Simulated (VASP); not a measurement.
# A VASP study of VO2 (PBEsol + U): structure first, properties next, part 4 of 14

What structure does VO2 take at this level, and what are its properties? The start is a cell from a database of measured crystal structures.

VASP 6.6.1, plane waves and PAW; the level of theory is named at each step.

So far, gap on the k-mesh (eV): step 2 (magnetic order: ferromagnetic) 1.48; step 3 (magnetic order: antiferromagnetic within the cell) 1.76.

The database entry behind the starting cell differs from later determinations by our own check (a about 0.6 % short), so it need not match the best structure at ambient conditions.

### Step 5. Magnetic order: antiferromagnetic, q = (1/2, 1/2, 1/2)

Level of this step: PBEsol, DFT+U (V d 5 eV), spin-polarised from an antiferromagnetic start; plane waves and PAW (V_sv, O) (VASP).

Next, a pattern with opposite moments, which needs a doubled cell; q is given in the reciprocal vectors of the primitive cell.

INCAR reads:

```
SYSTEM = VO2
PREC = Accurate
ENCUT = 520
EDIFF = 1E-06
NELM = 100
ISMEAR = 0
SIGMA = 0.05
LREAL = .FALSE.
ALGO = Normal
GGA = PS
NBANDS = 68
ISPIN = 2
MAGMOM = 2 -2 2 -2 0 0 0 0 0 0 0 0
LDAU = .TRUE.
LDAUTYPE = 2
LDAUL = 2 -1
LDAUU = 5 0
LDAUJ = 0 0
LDAUPRINT = 1
LASPH = .TRUE.
LMAXMIX = 4
LORBIT = 11
LWAVE = .FALSE.
LCHARG = .FALSE.
KPAR = 8
ISIF = 2
```

POSCAR reads:

```
VO2
1.0
   -4.5300000000      0.0000000000     -2.8690000000
    0.0000000000     -4.5300000000      2.8690000000
   -4.5300000000      0.0000000000      2.8690000000
V O
4 8
Direct
    0.0000000000      0.0000000000      0.0000000000
    0.5000000000      0.0000000000      0.5000000000
    0.2500000000      0.5000000000      0.2500000000
    0.7500000000      0.5000000000      0.7500000000
    0.6950000000      0.6950000000      0.0000000000
    0.1950000000      0.6950000000      0.5000000000
    0.2500000000      0.1950000000      0.5550000000
    0.7500000000      0.1950000000      0.0550000000
    0.3050000000      0.3050000000      0.0000000000
    0.8050000000      0.3050000000      0.5000000000
    0.2500000000      0.8050000000      0.9450000000
    0.7500000000      0.8050000000      0.4450000000
```

KPOINTS reads:

```
Automatic mesh
0
Gamma
5 5 5
0 0 0
```

PAW data sets: V_sv and O (PBE family, release 64).

The run is started by

```bash
> mpirun -np 8 vasp_std
```

Output:

```text
[... set-up lines as in an earlier step ...]
 entering main loop
       N       E                     dE             d eps       ncg     rms          rms(c)
DAV:   1     0.143091665010E+04    0.14309E+04   -0.55217E+04  4904   0.163E+03
DAV:   2     0.266708256252E+02   -0.14042E+04   -0.13161E+04  5084   0.523E+02
DAV:   3    -0.119671740934E+03   -0.14634E+03   -0.14315E+03  5380   0.175E+02
DAV:   4    -0.123236336628E+03   -0.35646E+01   -0.35356E+01  5936   0.269E+01
DAV:   5    -0.123282345320E+03   -0.46009E-01   -0.45882E-01  5680   0.330E+00    0.694E+01
DAV:   6    -0.925587254480E+02    0.30724E+02   -0.15921E+02  6300   0.822E+01    0.260E+01
DAV:   7    -0.923575594882E+02    0.20117E+00   -0.46737E+01  5700   0.511E+01    0.278E+01
DAV:   8    -0.924057342573E+02   -0.48175E-01   -0.43073E+00  5384   0.136E+01    0.142E+01
DAV:   9    -0.922661616213E+02    0.13957E+00   -0.15311E+00  5816   0.106E+01    0.356E+00
DAV:  10    -0.924324958777E+02   -0.16633E+00   -0.40545E-01  5000   0.441E+00    0.267E+00
DAV:  11    -0.924621210679E+02   -0.29625E-01   -0.48408E-02  5260   0.164E+00    0.681E-01
DAV:  12    -0.924628153417E+02   -0.69427E-03   -0.72684E-03  5012   0.545E-01    0.315E-01
DAV:  13    -0.924629796341E+02   -0.16429E-03   -0.99844E-04  5336   0.225E-01    0.150E-01
DAV:  14    -0.924632100438E+02   -0.23041E-03   -0.31615E-04  4944   0.170E-01    0.640E-02
DAV:  15    -0.924632315734E+02   -0.21530E-04   -0.78666E-05  5160   0.495E-02    0.319E-02
DAV:  16    -0.924632335658E+02   -0.19924E-05   -0.45666E-05  4936   0.302E-02    0.222E-02
DAV:  17    -0.924632349761E+02   -0.14103E-05   -0.42869E-06  4072   0.129E-02    0.101E-02
DAV:  18    -0.924632356504E+02   -0.67428E-06   -0.22715E-06  3668   0.104E-02
   1 F= -.92463236E+02 E0= -.92463236E+02  d E =-.302257E-15  mag=     0.0000
```

It took 82 s on 8 MPI ranks of AMD EPYC 7R43, shared host; peak memory 3 GiB.

OUTCAR, selected parts (step 5):

```text
   ENCUT  =  520.0 eV  38.22 Ry    6.18 a.u.   9.97  9.97  9.97*2*pi/ulx,y,z

   NELECT =     100.0000    total number of electrons

atom =   1  type =  1  l = 2

 onsite density matrix

spin component  1

  0.5146 -0.0000  0.2716 -0.0000 -0.0000
 -0.0000  0.2374  0.0000 -0.0972  0.0000
  0.2716  0.0000  0.7650  0.0000  0.0000
 -0.0000 -0.0972  0.0000  0.2374  0.0000
 -0.0000  0.0000  0.0000  0.0000  0.1383

spin component  2

  0.2433 -0.0000 -0.1100 -0.0000  0.0000
 -0.0000  0.2095  0.0000 -0.0982 -0.0000
 -0.1100  0.0000  0.1370 -0.0000  0.0000
 -0.0000 -0.0982 -0.0000  0.2095 -0.0000
  0.0000 -0.0000  0.0000 -0.0000  0.1090

 occupancies and eigenvectors

  o =  0.0679  v =  0.0000  0.0000  0.0000  0.0000  0.0000  0.5315 -0.0000  0.8471  0.0000 -0.0000      0.0000  0.0000  0.0000  0.0000  0.0000  0.0000  0.0000  0.0000  0.0000  0.0000
  o =  0.1090  v =  0.0000  0.0000  0.0000  0.0000  0.0000  0.0000  0.0000  0.0000  0.0000  1.0000      0.0000  0.0000  0.0000  0.0000  0.0000  0.0000  0.0000  0.0000  0.0000  0.0000
  o =  0.1113  v =  0.0000  0.0000  0.0000  0.0000  0.0000  0.0000  0.7071 -0.0000  0.7071 -0.0000      0.0000  0.0000  0.0000  0.0000  0.0000  0.0000  0.0000  0.0000  0.0000  0.0000
  o =  0.1383  v = -0.0000  0.0000  0.0000 -0.0000 -1.0000  0.0000  0.0000  0.0000  0.0000  0.0000      0.0000  0.0000  0.0000  0.0000  0.0000  0.0000  0.0000  0.0000  0.0000  0.0000
  o =  0.1402  v =  0.0000  0.7071  0.0000  0.7071  0.0000  0.0000  0.0000  0.0000  0.0000  0.0000      0.0000  0.0000  0.0000  0.0000  0.0000  0.0000  0.0000  0.0000  0.0000  0.0000
  o =  0.3077  v =  0.0000  0.0000  0.0000  0.0000  0.0000  0.0000  0.7071  0.0000 -0.7071 -0.0000      0.0000  0.0000  0.0000  0.0000  0.0000  0.0000  0.0000  0.0000  0.0000  0.0000
  o =  0.3123  v =  0.0000  0.0000  0.0000  0.0000  0.0000 -0.8471  0.0000  0.5315  0.0000  0.0000      0.0000  0.0000  0.0000  0.0000  0.0000  0.0000  0.0000  0.0000  0.0000  0.0000
  o =  0.3346  v =  0.0000  0.7071 -0.0000 -0.7071  0.0000  0.0000  0.0000  0.0000  0.0000  0.0000      0.0000  0.0000  0.0000  0.0000  0.0000  0.0000  0.0000  0.0000  0.0000  0.0000
  o =  0.3407  v =  0.8422  0.0000 -0.5391  0.0000 -0.0000  0.0000  0.0000  0.0000  0.0000  0.0000      0.0000  0.0000  0.0000  0.0000  0.0000  0.0000  0.0000  0.0000  0.0000  0.0000
  o =  0.9388  v = -0.5391  0.0000 -0.8422  0.0000 -0.0000  0.0000  0.0000  0.0000  0.0000  0.0000      0.0000  0.0000  0.0000  0.0000  0.0000  0.0000  0.0000  0.0000  0.0000  0.0000

atom =   2  type =  1  l = 2

 onsite density matrix

spin component  1

  0.2433 -0.0000 -0.1100  0.0000  0.0000
 -0.0000  0.2095  0.0000 -0.0982 -0.0000
 -0.1100  0.0000  0.1370 -0.0000  0.0000
  0.0000 -0.0982 -0.0000  0.2095 -0.0000
  0.0000 -0.0000  0.0000 -0.0000  0.1090

spin component  2

 occupancies and eigenvectors

  o =  0.0679  v =  0.5315 -0.0000  0.8471 -0.0000 -0.0000  0.0000  0.0000  0.0000  0.0000  0.0000      0.0000  0.0000  0.0000  0.0000  0.0000  0.0000  0.0000  0.0000  0.0000  0.0000
  o =  0.1090  v =  0.0000  0.0000  0.0000 -0.0000  1.0000  0.0000  0.0000  0.0000  0.0000  0.0000      0.0000  0.0000  0.0000  0.0000  0.0000  0.0000  0.0000  0.0000  0.0000  0.0000
  o =  0.1113  v =  0.0000 -0.7071 -0.0000 -0.7071  0.0000  0.0000  0.0000  0.0000  0.0000  0.0000      0.0000  0.0000  0.0000  0.0000  0.0000  0.0000  0.0000  0.0000  0.0000  0.0000
  o =  0.1383  v =  0.0000  0.0000  0.0000  0.0000  0.0000 -0.0000  0.0000  0.0000 -0.0000 -1.0000      0.0000  0.0000  0.0000  0.0000  0.0000  0.0000  0.0000  0.0000  0.0000  0.0000
  o =  0.1402  v =  0.0000  0.0000  0.0000  0.0000  0.0000  0.0000 -0.7071 -0.0000 -0.7071 -0.0000      0.0000  0.0000  0.0000  0.0000  0.0000  0.0000  0.0000  0.0000  0.0000  0.0000
  o =  0.3077  v =  0.0000 -0.7071  0.0000  0.7071  0.0000  0.0000  0.0000  0.0000  0.0000  0.0000      0.0000  0.0000  0.0000  0.0000  0.0000  0.0000  0.0000  0.0000  0.0000  0.0000
[...]
o =  0.1383  v =  0.0000  0.0000  0.0000  0.0000  0.0000  0.0000  0.0000  0.0000 -0.0000 -1.0000      0.0000  0.0000  0.0000  0.0000  0.0000  0.0000  0.0000  0.0000  0.0000  0.0000
  o =  0.1402  v =  0.0000  0.0000  0.0000  0.0000  0.0000  0.0000  0.7071 -0.0000 -0.7071  0.0000      0.0000  0.0000  0.0000  0.0000  0.0000  0.0000  0.0000  0.0000  0.0000  0.0000
  o =  0.3077  v =  0.0000 -0.7071  0.0000 -0.7071  0.0000  0.0000  0.0000  0.0000  0.0000  0.0000      0.0000  0.0000  0.0000  0.0000  0.0000  0.0000  0.0000  0.0000  0.0000  0.0000
  o =  0.3123  v = -0.8471 -0.0000 -0.5315 -0.0000 -0.0000  0.0000  0.0000  0.0000  0.0000  0.0000      0.0000  0.0000  0.0000  0.0000  0.0000  0.0000  0.0000  0.0000  0.0000  0.0000
  o =  0.3346  v =  0.0000  0.0000  0.0000  0.0000  0.0000  0.0000 -0.7071 -0.0000 -0.7071 -0.0000      0.0000  0.0000  0.0000  0.0000  0.0000  0.0000  0.0000  0.0000  0.0000  0.0000
  o =  0.3407  v =  0.0000  0.0000  0.0000  0.0000  0.0000 -0.8422  0.0000 -0.5391  0.0000 -0.0000      0.0000  0.0000  0.0000  0.0000  0.0000  0.0000  0.0000  0.0000  0.0000  0.0000
  o =  0.9388  v =  0.0000  0.0000  0.0000  0.0000  0.0000 -0.5391 -0.0000  0.8422 -0.0000  0.0000      0.0000  0.0000  0.0000  0.0000  0.0000  0.0000  0.0000  0.0000  0.0000  0.0000

 E-fermi :   5.3733

 spin component 1
 k-point     1 :       0.0000    0.0000    0.0000
  band No.  band energies     occupation
    ...
     46       4.3125      1.00000
     47       4.3871      1.00000
     48       4.6154      1.00000
     49       4.6154      1.00000
     50       5.1065      1.00000
     51       7.2382      0.00000
     52       7.3565      0.00000
     53       7.3565      0.00000
     54       7.6112      0.00000
     55       7.9896      0.00000
    ...

 k-point     2 :       0.2000   -0.0000   -0.0000
  band No.  band energies     occupation
    ...
     46       4.2495      1.00000
     47       4.2995      1.00000
     48       4.3099      1.00000
     49       4.7445      1.00000
     50       4.9628      1.00000
     51       7.1551      0.00000
     52       7.4821      0.00000
     53       7.5244      0.00000
     54       7.6916      0.00000
     55       8.0512      0.00000
    ...

  Total        3.5575374      3.5575374     16.3514743      0.0000000      0.0000000      0.0000000
  in kB       48.4064366     48.4064366    222.4900281      0.0000000      0.0000000      0.0000000
  external PRESSURE =     106.4343004 kB  Pullay stress =       0.0000000 kB

 POSITION                                       TOTAL-FORCE (eV/Angst)
 -----------------------------------------------------------------------------------
      0.00000      0.00000      0.00000         0.000000      0.000000     -0.025653
     -4.53000      0.00000      0.00000         0.000000      0.000000     -0.025653
     -2.26500     -2.26500      1.43450         0.000000      0.000000     -0.025653
     -6.79500     -2.26500      1.43450         0.000000      0.000000     -0.025653
     -3.14835     -3.14835      0.00000        -0.743999     -0.743999      0.012827
     -3.14835     -3.14835      2.86900        -0.743999     -0.743999      0.012827
     -3.64665     -0.88335      1.43450         0.743999     -0.743999      0.012827
     -3.64665     -0.88335     -1.43450         0.743999     -0.743999      0.012827
     -1.38165     -1.38165      0.00000         0.743999      0.743999      0.012827
     -5.91165     -1.38165     -0.00000         0.743999      0.743999      0.012827
     -5.41335     -3.64665      4.30350        -0.743999      0.743999      0.012827
     -5.41335     -3.64665      1.43450        -0.743999      0.743999      0.012827
 -----------------------------------------------------------------------------------
    total drift:                                0.000000     -0.000000      0.000028

  FREE ENERGIE OF THE ION-ELECTRON SYSTEM (eV)
  ---------------------------------------------------
  free  energy   TOTEN  =       -92.4632356504 eV

  energy  without entropy=      -92.4632356504  energy(sigma->0) =      -92.46323565

 magnetization (x)
# of ion       s       p       d       tot
------------------------------------------
    1        0.006   0.009   0.982   0.996
    2       -0.006  -0.009  -0.982  -0.996
    3        0.006   0.009   0.982   0.996
    4       -0.006  -0.009  -0.982  -0.996
    5       -0.001  -0.017   0.000  -0.018
    6        0.001   0.017   0.000   0.018
    7       -0.001  -0.017   0.000  -0.018
    8        0.001   0.017   0.000   0.018
    9       -0.001  -0.017   0.000  -0.018
   10        0.001   0.017   0.000   0.018
   11       -0.001  -0.017   0.000  -0.018
   12        0.001   0.017   0.000   0.018
--------------------------------------------------
tot          0.000   0.000   0.000   0.000

[... 4 parts as in an earlier step ...]

[... 12 further parts left out ...]
```

Numbers from this step:

- electronic steps: 18
- free energy (TOTEN): -92.4632 eV
- Fermi energy: 5.373 eV
- pressure: 10.64 GPa
- valence top at k: 0, 0, 0
- conduction bottom at k: 0, 0.4, 0
- least direct gap at k: 0.4, 0, 0
- gap on the k-mesh: 1.795 eV
- least direct gap on the k-mesh: 1.979 eV

Force by atom:

| atom | x (eV/Å) | y (eV/Å) | z (eV/Å) | size |
| --- | --- | --- | --- | --- |
| V1 | 0.00 | 0.00 | -0.03 | 0.03 |
| V2 | 0.00 | 0.00 | -0.03 | 0.03 |
| V3 | 0.00 | 0.00 | -0.03 | 0.03 |
| V4 | 0.00 | 0.00 | -0.03 | 0.03 |
| O5 | -0.74 | -0.74 | 0.01 | 1.05 |
| O6 | -0.74 | -0.74 | 0.01 | 1.05 |
| O7 | 0.74 | -0.74 | 0.01 | 1.05 |
| O8 | 0.74 | -0.74 | 0.01 | 1.05 |
| O9 | 0.74 | 0.74 | 0.01 | 1.05 |
| O10 | 0.74 | 0.74 | 0.01 | 1.05 |
| O11 | -0.74 | 0.74 | 0.01 | 1.05 |
| O12 | -0.74 | 0.74 | 0.01 | 1.05 |

The energy lies +2.7 meV an atom from the first pattern. The run ends antiferromagnetic with a largest moment of 1.00 μB, and the mesh shows a gap of 1.80 eV.

(Continued in part 5 of 14.)

[Lines on the potential files, build, host, timing and source positions are cut from VASP's logs without a mark.]

[Logs are printed without paths, hosts, clocks, repeated set-up lines and the standing remarks that a program may print on its own settings, such as how far it seeks lower states.]

[Hosts, paths, dates, database ids (printed as entryN), source tags and the programs' standing remarks are cut or masked in the printed files.]

[A measured line is paired with the nearest computed mode of its activity, which favours agreement.]

[In band tables of VASP the shares of atoms and orbitals are scaled to a sum of 1 inside the atoms' spheres.]
